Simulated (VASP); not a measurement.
# A few sheets of TaSeS: what the settings do to the work function, part 5 of 5

How far does the level below the vacuum of a few sheets of TaSeS depend on the numerical settings, and how far on the functional?

VASP 6.6.1, plane waves and PAW; the level of theory is named at each step.

So far, highest filled level below the vacuum (eV): step 2 (the base run, PBEsol) 5.19; step 12 (a lower cutoff, ENCUT 280, PBEsol) 5.19; step 13 (another smearing width, SIGMA 0.02, PBEsol) 5.21; step 14 (another smearing width, SIGMA 0.4, PBEsol) 5.16; step 15 (another level, functional LDA, disp none) 5.39.

### 17. Another level, functional RPBE, disp none

This step: RPBE; plane waves and PAW (S, Ta, Se) (VASP 6.6.1).

File INCAR:

```
SYSTEM = TaSeS
PREC = Normal
ENCUT = 350
EDIFF = 1E-06
NELM = 120
ISMEAR = 0
SIGMA = 0.05
LREAL = .FALSE.
ALGO = Normal
GGA = RP
NBANDS = 23
LORBIT = 11
LWAVE = .FALSE.
LCHARG = .FALSE.
KPAR = 4
IDIPOL = 3
LDIPOL = .TRUE.
DIPOL = 0.5 0.5 0.501
LVHAR = .TRUE.
LVACPOTAV = .TRUE.
```

File POSCAR:

```
TaSeS
1.0
    3.4333277680      0.0000000000      0.0000000000
   -1.7166638840      2.9733490670      0.0000000000
    0.0000000000      0.0000000000     24.6100817206
S Ta Se
2 2 2
Direct
    0.3333333330      0.6666666670      0.6952468470
    0.3333333330      0.6666666670      0.4351928550
    0.0000000000      0.0000000000      0.6341606840
    0.0000000000      0.0000000000      0.3741066920
    0.6666666670      0.3333333330      0.5648071450
    0.6666666670      0.3333333330      0.3047531530
```

File KPOINTS:

```
Automatic mesh
0
Gamma
9 9 1
0 0 0
```

Potentials, in the order of the species: S, Ta and Se (PBE family, release 64).

Run with:

```
$ mpirun -np 4 vasp_std
```

Log:

```text
[... set-up lines as in an earlier step ...]
 entering main loop
       N       E                     dE             d eps       ncg     rms          rms(c)
DAV:   1     0.190966714648E+03    0.19097E+03   -0.10308E+04   552   0.847E+02
DAV:   2    -0.229734624412E+02   -0.21394E+03   -0.20813E+03   852   0.188E+02
DAV:   3    -0.445127620058E+02   -0.21539E+02   -0.21265E+02   699   0.690E+01
DAV:   4    -0.450846582656E+02   -0.57190E+00   -0.56934E+00   738   0.128E+01
[...]
DAV:  31    -0.420962919122E+02   -0.30717E-05   -0.19944E-07   514   0.202E-03    0.276E-03
DAV:  32    -0.420962935227E+02   -0.16105E-05   -0.10163E-07   528   0.141E-03    0.207E-03
DAV:  33    -0.420962942735E+02   -0.75082E-06   -0.67933E-08   514   0.115E-03
 [... a notice as in an earlier step ...]

   1 F= -.42096294E+02 E0= -.42094149E+02  d E =-.429013E-02
```

Run time: 15 s. Hardware: 4 MPI ranks of Intel Xeon Platinum 8259CL at 2.50GHz (Skylake/Cascade Lake), shared host; peak memory 0.79 GiB.

From OUTCAR (step 17):

```text
  Total        1.1442472      1.1442472      0.4881780     -0.0000000      0.0000000      0.0000000
  in kB        7.2971997      7.2971997      3.1132543     -0.0000000      0.0000000      0.0000000
  external PRESSURE =       5.9025513 kB  Pullay stress =       0.0000000 kB

 POSITION                                       TOTAL-FORCE (eV/Angst)
 -----------------------------------------------------------------------------------
     -0.00000      1.98223     17.11008        -0.000000      0.000000     -0.035185
     -0.00000      1.98223     10.71013        -0.000000      0.000000     -0.178069
      0.00000      0.00000     15.60675         0.000000      0.000000      0.073140
      0.00000      0.00000      9.20680         0.000000      0.000000      0.064251
      1.71666      0.99112     13.89995         0.000000     -0.000000      0.123913
      1.71666      0.99112      7.50000         0.000000     -0.000000     -0.048051
 -----------------------------------------------------------------------------------
    total drift:                               -0.000007     -0.000026      0.000115

  FREE ENERGIE OF THE ION-ELECTRON SYSTEM (eV)
  ---------------------------------------------------
  free  energy   TOTEN  =       -42.0962942735 eV

  energy  without entropy=      -42.0920041469  energy(sigma->0) =      -42.09414921

[... 2 parts as in an earlier step ...]

[... 1 further part left out ...]
[key lines of the parts left out:]
E-fermi :   0.0943
```

Against the base run its depth below the vacuum changes by -0.13 eV.

### 18. Another level, functional optB88-vdW, disp nonlocal

This step: optB88-vdW; plane waves and PAW (S, Ta, Se) (VASP 6.6.1).

Changes to INCAR since step 17:

```diff
@@ -9,3 +9,8 @@
 ALGO = Normal
-GGA = RP
+GGA = BO
+AGGAC = 0
+LUSE_VDW = .TRUE.
+PARAM1 = 0.1833333333
+PARAM2 = 0.22
+LASPH = .TRUE.
 NBANDS = 23
```

POSCAR is that of step 17.

KPOINTS is that of step 17.

Run with:

```
$ mpirun -np 4 vasp_std
```

Log:

```text
[banner, memory and clock lines left out]
running    4 mpi-ranks, on    1 nodes
[...]
|                                                                             |
|               ----> ADVICE to this user running VASP <----                  |
|                                                                             |
|     You have switched on vdW-DFT.                                           |
|     This routine was written and supplied by Jiri Klimes. We recommend      |
|     that you carefully read and cite the following publications:            |
|       J. Klimes, D.R. Bowler, A. Michelides                                 |
|          J. Phys.: Cond Matt. 22 022201 (2010)                              |
|       J. Klimes, D.R. Bowler, A. Michelides                                 |
|          Phys. Rev. B. 83, 195131 (2011)                                    |
|     and references therein.                                                 |
|                                                                             |

 [... a notice as in an earlier step ...]

 LDA part: xc-table for (Slater+PW92), standard interpolation
 POSCAR, INCAR and KPOINTS ok, starting setup
[...]
entering main loop
       N       E                     dE             d eps       ncg     rms          rms(c)
DAV:   1     0.197702892567E+03    0.19770E+03   -0.10249E+04   552   0.847E+02
DAV:   2    -0.132094148524E+02   -0.21091E+03   -0.20467E+03   860   0.185E+02
DAV:   3    -0.355058068235E+02   -0.22296E+02   -0.22004E+02   692   0.697E+01
DAV:   4    -0.360895647767E+02   -0.58376E+00   -0.58074E+00   745   0.128E+01
[...]
DAV:  30    -0.329316642647E+02    0.12819E-04   -0.15386E-05   666   0.172E-02    0.831E-04
DAV:  31    -0.329316621164E+02    0.21484E-05   -0.92997E-06   542   0.145E-02    0.679E-04
DAV:  32    -0.329316614596E+02    0.65680E-06   -0.27845E-06   492   0.102E-02
 [... a notice as in an earlier step ...]

   1 F= -.32931661E+02 E0= -.32929479E+02  d E =-.436565E-02
```

Elapsed: 1.8 min, on 4 MPI ranks; peak memory 1.6 GiB; 6.9 min of CPU time.

OUTCAR, selected parts (step 18):

```text
  Total       -0.1153457     -0.1153457     -0.9695388     -0.0000000      0.0000000      0.0000000
  in kB       -0.7355935     -0.7355935     -6.1830329     -0.0000000      0.0000000      0.0000000
  external PRESSURE =      -2.5514066 kB  Pullay stress =       0.0000000 kB

 POSITION                                       TOTAL-FORCE (eV/Angst)
 -----------------------------------------------------------------------------------
     -0.00000      1.98223     17.11008        -0.000000      0.000000     -0.123537
     -0.00000      1.98223     10.71013         0.000000      0.000000     -0.053556
      0.00000      0.00000     15.60675        -0.000000     -0.000000      0.045511
      0.00000      0.00000      9.20680         0.000000     -0.000000      0.093034
      1.71666      0.99112     13.89995        -0.000000      0.000000     -0.005771
      1.71666      0.99112      7.50000         0.000000      0.000000      0.044319
 -----------------------------------------------------------------------------------
    total drift:                               -0.000137      0.000070     -0.000879

  FREE ENERGIE OF THE ION-ELECTRON SYSTEM (eV)
  ---------------------------------------------------
  free  energy   TOTEN  =       -32.9316614596 eV

  energy  without entropy=      -32.9272958137  energy(sigma->0) =      -32.92947864

[... 2 parts as in an earlier step ...]

[... 1 further part left out ...]
[key lines of the parts left out:]
E-fermi :  -0.1862
```

Against the base run its depth below the vacuum changes by +0.19 eV.

### 19. Another level, functional r2SCAN, disp none

This step: r2SCAN; plane waves and PAW (S, Ta, Se) (VASP 6.6.1).

Changes to INCAR since step 18:

```diff
@@ -9,7 +9,3 @@
 ALGO = Normal
-GGA = BO
-AGGAC = 0
-LUSE_VDW = .TRUE.
-PARAM1 = 0.1833333333
-PARAM2 = 0.22
+METAGGA = R2SCAN
 LASPH = .TRUE.
```

POSCAR is that of step 18.

KPOINTS is that of step 18.

Run with:

```
$ mpirun -np 4 vasp_std
```

Log:

```text
[banner, memory and clock lines left out]
running    4 mpi-ranks, on    1 nodes
[...]
[... a notice as in an earlier step ...]

 LDA part: xc-table for (None), standard interpolation
 POSCAR, INCAR and KPOINTS ok, starting setup
[...]
entering main loop
       N       E                     dE             d eps       ncg     rms          rms(c)
DAV:   1     0.863661882477E+02    0.86366E+02   -0.10513E+04   552   0.860E+02
DAV:   2    -0.132119709279E+03   -0.21849E+03   -0.21324E+03   859   0.192E+02
DAV:   3    -0.153777226318E+03   -0.21658E+02   -0.21423E+02   706   0.703E+01
DAV:   4    -0.154321710843E+03   -0.54448E+00   -0.54230E+00   737   0.126E+01
[...]
DAV:  25    -0.147916588480E+03   -0.63199E-05   -0.73061E-07   552   0.571E-03    0.407E-04
DAV:  26    -0.147916590763E+03   -0.22832E-05   -0.33487E-07   522   0.460E-03    0.244E-04
DAV:  27    -0.147916591656E+03   -0.89257E-06   -0.18089E-07   528   0.360E-03
 [... a notice as in an earlier step ...]

   1 F= -.14791659E+03 E0= -.14791456E+03  d E =-.406323E-02
```

The job ended after 40 s (4 MPI ranks; peak memory 0.82 GiB).

Parts of OUTCAR (step 19):

```text
  Total       -1.4257570     -1.4257570     -3.4720917      0.0000000      0.0000000      0.0000000
  in kB       -9.0924697     -9.0924697    -22.1425456      0.0000000      0.0000000      0.0000000
  external PRESSURE =     -13.4424950 kB  Pullay stress =       0.0000000 kB

 POSITION                                       TOTAL-FORCE (eV/Angst)
 -----------------------------------------------------------------------------------
     -0.00000      1.98223     17.11008        -0.000000      0.000000     -0.515270
     -0.00000      1.98223     10.71013         0.000000      0.000000     -0.516428
      0.00000      0.00000     15.60675        -0.000000      0.000000     -0.035287
      0.00000      0.00000      9.20680        -0.000000     -0.000000     -0.022776
      1.71666      0.99112     13.89995        -0.000000      0.000000      0.555394
      1.71666      0.99112      7.50000        -0.000000     -0.000000      0.534367
 -----------------------------------------------------------------------------------
    total drift:                               -0.000008     -0.000028      0.000495

  FREE ENERGIE OF THE ION-ELECTRON SYSTEM (eV)
  ---------------------------------------------------
  free  energy   TOTEN  =      -147.9165916559 eV

  energy  without entropy=     -147.9125284216  energy(sigma->0) =     -147.91456004

[... 2 parts as in an earlier step ...]

[... 1 further part left out ...]
[key lines of the parts left out:]
E-fermi :  -0.0881
```

Against the base run its depth below the vacuum changes by +0.04 eV.

### 20. Comparing the runs

Times are for 4 MPI ranks of Intel Xeon Platinum 8259CL at 2.50GHz (Skylake/Cascade Lake), shared host. The series side by side:

| no. | functional | highest filled level below the vacuum (eV) | time | memory (GiB) |
| --- | --- | --- | --- | --- |
| 1 | LDA | 5.390 | 12 s | 0.7 |
| 2 | PBE | 5.146 | 14 s | 0.79 |
| 3 | RPBE | 5.057 | 15 s | 0.79 |
| 4 | optB88-vdW | 5.382 | 1.8 min | 1.6 |
| 5 | r2SCAN | 5.233 | 40 s | 0.82 |

### 21. With spin orbit coupling

This step: PBEsol, spin-orbit coupling; plane waves and PAW (S, Ta, Se) (VASP 6.6.1).

For heavy elements spin-orbit coupling shifts the highest filled levels.

Changes to INCAR since step 19:

```diff
@@ -9,5 +9,10 @@
 ALGO = Normal
-METAGGA = R2SCAN
+GGA = PS
+LNONCOLLINEAR = .TRUE.
+MAGMOM = 0 0 0 0 0 0 0 0 0 0 0 0 0 0 0 0 0 0
+NBANDS = 46
+GGA_COMPAT = .FALSE.
 LASPH = .TRUE.
-NBANDS = 23
+LSORBIT = .TRUE.
+LMAXMIX = 4
 LORBIT = 11
```

POSCAR is that of step 19.

KPOINTS is that of step 19.

Run with:

```
$ mpirun -np 4 vasp_ncl
```

Log:

```text
[... set-up lines as in an earlier step ...]
 entering main loop
       N       E                     dE             d eps       ncg     rms          rms(c)
DAV:   1     0.187109791164E+03    0.18711E+03   -0.10275E+04  1756   0.852E+02
DAV:   2    -0.248073924488E+02   -0.21192E+03   -0.20534E+03  2470   0.195E+02
DAV:   3    -0.494466720416E+02   -0.24639E+02   -0.24186E+02  2130   0.734E+01
DAV:   4    -0.502845007227E+02   -0.83783E+00   -0.83040E+00  2308   0.150E+01
[...]
DAV:  29    -0.474542791363E+02   -0.39400E-05   -0.18092E-07  1392   0.157E-03    0.146E-03
DAV:  30    -0.474542817537E+02   -0.26174E-05   -0.15333E-07  1312   0.192E-03    0.691E-04
DAV:  31    -0.474542824649E+02   -0.71118E-06   -0.62605E-08  1216   0.112E-03
 [... a notice as in an earlier step ...]

   1 F= -.47454282E+02 E0= -.47452083E+02  d E =-.439837E-02  mag=    -0.0000    -0.0000    -0.0000
```

It took 92 s on 4 MPI ranks; peak memory 1.9 GiB.

From OUTCAR (step 21):

```text
  Total       -3.9263714     -3.9263714     -3.5212636      0.0000000      0.0000000     -0.0000000
  in kB      -25.0396201    -25.0396201    -22.4561296      0.0000000      0.0000000     -0.0000000
  external PRESSURE =     -24.1784566 kB  Pullay stress =       0.0000000 kB

 POSITION                                       TOTAL-FORCE (eV/Angst)
 -----------------------------------------------------------------------------------
     -0.00000      1.98223     17.11008         0.000000     -0.000000     -0.533225
     -0.00000      1.98223     10.71013        -0.000000     -0.000000     -0.473629
      0.00000      0.00000     15.60675         0.000000     -0.000000      0.044292
      0.00000      0.00000      9.20680         0.000000     -0.000000      0.055746
      1.71666      0.99112     13.89995        -0.000000     -0.000000      0.431397
      1.71666      0.99112      7.50000         0.000000      0.000000      0.475419
 -----------------------------------------------------------------------------------
    total drift:                                0.000007     -0.000004     -0.000047

  FREE ENERGIE OF THE ION-ELECTRON SYSTEM (eV)
  ---------------------------------------------------
  free  energy   TOTEN  =       -47.4542824649 eV

  energy  without entropy=      -47.4498840965  energy(sigma->0) =      -47.45208328

 magnetization (x)
# of ion       s       p       d       tot
------------------------------------------
    1       -0.000   0.000   0.000  -0.000
    2        0.000   0.000   0.000   0.000
    3       -0.000   0.000   0.000   0.000
    4        0.000  -0.000   0.000  -0.000
    5        0.000   0.000   0.000   0.000
    6        0.000   0.000   0.000   0.000
--------------------------------------------------
tot         -0.000  -0.000   0.000   0.000

 magnetization (y)
# of ion       s       p       d       tot
------------------------------------------
    1        0.000   0.000   0.000   0.000
    2        0.000   0.000   0.000   0.000
    3        0.000   0.000   0.000   0.000
    4        0.000   0.000   0.000   0.000
    5       -0.000   0.000  -0.000   0.000
    6       -0.000   0.000  -0.000  -0.000
--------------------------------------------------
tot         -0.000   0.000  -0.000   0.000

 magnetization (z)
# of ion       s       p       d       tot
------------------------------------------
    1       -0.000  -0.000   0.000  -0.000
    2        0.000   0.000   0.000   0.000
    3        0.000   0.000  -0.000  -0.000
    4        0.000  -0.000  -0.000  -0.000
    5        0.000   0.000   0.000   0.000
    6        0.000  -0.000   0.000  -0.000
--------------------------------------------------
tot          0.000  -0.000  -0.000  -0.000

[... 1 part as in an earlier step ...]

[... 2 further parts left out ...]
[key lines of the parts left out:]
E-fermi :  -0.0876
```

LASPH is switched on together with spin-orbit coupling, so the change from the scalar run holds both.

This step gave:

```yaml
electronic_cycles: 31
free_energy_toten: -47.45 eV
energy_at_zero_smearing: -47.45 eV
fermi_energy: -0.0876 eV
dipole_moment: 0, 0, 0.02081 e·Å
vacuum_levels: 5.096, 4.727 eV
work_functions_of_the_upper_and_lower_face: 5.184, 4.815 eV
highest_filled_level_below_the_vacuum: 5.184 eV
```

Against the base run its depth below the vacuum changes by -0.01 eV.

### 22. The ladder

Times are for 4 MPI ranks of Intel Xeon Platinum 8259CL at 2.50GHz (Skylake/Cascade Lake), shared host. Results by setting:

| no. | run | electronic cycles | bands | irreducible k-points | free energy (TOTEN) (eV) | pressure (GPa) | time | memory (GiB) |
| --- | --- | --- | --- | --- | --- | --- | --- | --- |
| 1 | base run | 29 | 23 | 12 | -47.15 | -2.393 | 13 s | 0.77 |
| 2 | series over the cutoff | 26 | 23 | 12 | -47.06 | -3.805 | 6.2 s | 0.56 |
| 3 | series over the cutoff | 29 | 23 | 12 | -47.13 | -2.501 | 10 s | 0.67 |
| 4 | series over the smearing | 28 | 23 | 12 | -47.15 | -2.396 | 13 s | 0.79 |
| 5 | series over the smearing | 28 | 23 | 12 | -47.29 | -2.345 | 13 s | 0.78 |
| 6 | with spin orbit coupling | 31 | 46 | 19 | -47.45 | -2.418 | 92 s | 1.9 |

### 23. All runs together

This step: slab, study of settings, base PBEsol; plane waves and PAW (VASP 6.6.1).

This step runs nothing: it gathers the runs above.

Numbers from this step:

```yaml
highest_filled_level_below_the_vacuum: 5.191 eV
```

Energies of other functionals are not comparable and are left out. All runs:

| change from the base run | level below the vacuum (eV) | shift (eV) | energy change (meV/atom) | core seconds |
| --- | --- | --- | --- | --- |
| base | 5.191 | 0 | 0 | 52.8 |
| mesh 3 x 3 | 5.61 | 0.42 | 14.4 | 21.6 |
| mesh 6 x 6 | 5.066 | -0.125 | 12.1 | 40.8 |
| mesh 12 x 12 | 5.109 | -0.081 | -2.7 | 68 |
| vacuum 5 A | - | - | 0.9 | 27.2 |
| vacuum 8 A | 5.164 | -0.027 | 0.1 | 29.6 |
| vacuum 24 A | 5.193 | 0.002 | 0 | 60.8 |
| cutoff 210 eV | 5.171 | -0.019 | 15.2 | 24.8 |
| cutoff 280 eV | 5.189 | -0.002 | 3.2 | 40.8 |
| smearing 0.02 eV | 5.214 | 0.024 | 0.2 | 52 |
| smearing 0.4 eV | 5.157 | -0.033 | -2 | 50.4 |
| LDA | 5.39 | 0.2 | - | 47.2 |
| PBE | 5.146 | -0.045 | - | 57.6 |
| RPBE | 5.057 | -0.134 | - | 60 |
| optB88-vdW | 5.382 | 0.192 | - | 420 |
| r2SCAN | 5.233 | 0.043 | - | 160 |
| spin-orbit coupling | 5.184 | -0.007 | - | 368 |

### 24. What came out

| Item | Value |
| --- | --- |
| highest filled level below the vacuum | 5.19 eV |

**Reading.** The base run puts the highest filled level 5.19 eV below the vacuum at the upper face. Among the meshes tried the largest shift is 0.42 eV (mesh 3 x 3, at 0.41 times the cost). Among the vacuum widths the largest shift is -0.03 eV (vacuum 8 A, at 0.56 times the cost). Among the lower cutoffs the largest shift is -0.02 eV (cutoff 210 eV, at 0.47 times the cost). Among the smearing widths the largest shift is -0.03 eV (smearing 0.4 eV, at 0.95 times the cost). With vacuum 5 A no flat vacuum forms, so no level is given there, and the line on vacuum widths holds for the others alone. The densest mesh still moves the level by -0.08 eV, so the base mesh is converged no better than that. The functionals span 0.33 eV, from RPBE to LDA. The program warns that it found no field-free region at its default tolerance, also in runs whose level could not be checked against a flat part of the potential; that adds doubt to those levels. The thickness of the slab was not varied, and the small cell can't reconstruct. The run with spin-orbit coupling also switches on LASPH, which the base run lacks. Costs come from a shared host, and the base run also writes a finer density of states, so small ratios mean little. All runs hold the atoms as cut and share one family of PAW data sets, so relaxation and each functional's own lattice are left out. LASPH is on in the runs with optB88-vdW and r2SCAN and off in those with LDA, PBE, PBEsol and RPBE, so these rows differ in more than the functional.

[Lines on the potential files, build, host, timing and source positions are cut from VASP's logs without a mark.]

[Logs are printed without paths, hosts, clocks, repeated set-up lines and the standing remarks that a program may print on its own settings, such as how far it seeks lower states.]

[Hosts, paths, dates, database ids (printed as entryN), source tags and the programs' standing remarks are cut or masked in the printed files.]

[Runs that stopped without an error message from VASP are left out.]

[In band tables of VASP the shares of atoms and orbitals are scaled to a sum of 1 inside the atoms' spheres.]
